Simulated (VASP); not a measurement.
A calculation with VASP 6.6.1 of SmO (native input, structure from a POSCAR):

File INCAR:

```
SYSTEM = SmO
ALGO = Fast
EDIFF = 1E-6
ENCUT = 520
GGA = RP
ISIF = 2
ISMEAR = 0
ISPIN = 2
LASPH = .TRUE.
LCHARG = .FALSE.
LMAXMIX = 6
LORBIT = 11
LREAL = .FALSE.
LWAVE = .FALSE.
MAGMOM = 5 0
NBANDS = 22
NELM = 120
PREC = Accurate
SIGMA = 0.05
```

Contents of KPOINTS:

```
k-points
0
G
  9 9 9
  0 0 0
```

The input POSCAR:

```
SmO
3.5582
    0.000000000000      0.707099095048      0.707099095048
    0.707099095048      0.000000000000      0.707099095048
    0.707099095048      0.707099095048      0.000000000000
Sm O
1 1
Direct
    0.0000000000      0.0000000000      0.0000000000
    0.5000000000      0.5000000000      0.5000000000
```

Potentials or basis: VASP PAW PBE potentials, release 64 (Sm, O).

Launch:

```sh
$ cat potpaw_PBE.64/Sm/POTCAR potpaw_PBE.64/O/POTCAR > POTCAR
$ mpirun -np 1 vasp_std > vasp.out
```

Write the same calculation in another form: ASE script, structure typed inline.

As run:

Contents of run.py:

```python
from ase import Atoms
from ase.calculators.vasp import Vasp
from ase.dft.bandgap import bandgap

atoms = Atoms(
    ['Sm', 'O'],
    cell=[[0.0, 2.516, 2.516], [2.516, 0.0, 2.516], [2.516, 2.516, 0.0]],
    scaled_positions=[[0.0, 0.0, 0.0], [0.5, 0.5, 0.5]],
    pbc=True,
)
atoms.set_initial_magnetic_moments([5.0, 0.0])
calc = Vasp(
    directory='calc',
    xc='rpbe',
    pp='PBE',
    setups={'base': 'minimal'},
    prec='Accurate',
    encut=520,
    ediff=1e-06,
    ismear=0,
    sigma=0.05,
    lreal=False,
    lasph=True,
    nelm=100,
    algo='Fast',
    isif=2,
    lwave=False,
    lcharg=False,
    ispin=2,
    lorbit=11,
    lmaxmix=6,
    kpts=[9, 9, 9],
    gamma=True,
    nbands=22,
)
atoms.calc = calc

print('energy (eV):', atoms.get_potential_energy())
print('free energy (eV):', atoms.get_potential_energy(force_consistent=True))
print('forces (eV/A):')
print(atoms.get_forces())
print('stress (eV/A^3, Voigt):', atoms.get_stress())
print('Fermi level (eV):', calc.get_fermi_level())
print('moment (muB):', atoms.get_magnetic_moment())
print('site moments (muB):', atoms.get_magnetic_moments())
gap, top, bottom = bandgap(calc)
print('band gap (eV):', gap, 'from (spin, k, band)', top, 'to', bottom)
```

Potentials or basis: VASP PAW PBE potentials, release 64 (Sm, O).

Command:

```sh
$ python run.py
```

Both were run:

|  | native input, structure from a POSCAR | ASE script, structure typed inline |
| --- | --- | --- |
| Pressure | 4.2 GPa | 4.2 GPa |
| Band gap on the k mesh | none (metal or under the smearing width) | none (metal or under the smearing width) |
| Net moment | 5.94 μB per cell | 5.94 μB per cell |
| Site moments | Sm +5.53; O -0.12 μB | Sm +5.53; O -0.12 μB |
| Valence electrons inside the program's atomic spheres | Sm 13.74; O 4.99 | Sm 13.74; O 4.99 |

Keys that steer only the numerical path or the files written may differ.

Caveat: the magnetic or orbital state may not be the lowest; the PAW data sets were made with another functional, which shifts forces and pressure a little; spin-orbit coupling is left out, which moves the levels of the heavy elements; without U or exact exchange the f levels are misplaced, which can shift volumes.

Of two timed runs behind this (RPBE single point; inputs of 2 atoms), the shorter took 3.5 min of wall time and the longer 3.6 min, on one MPI rank of Intel Xeon Platinum 8259CL (Skylake/Cascade Lake). The hosts were shared, so the times are rough.
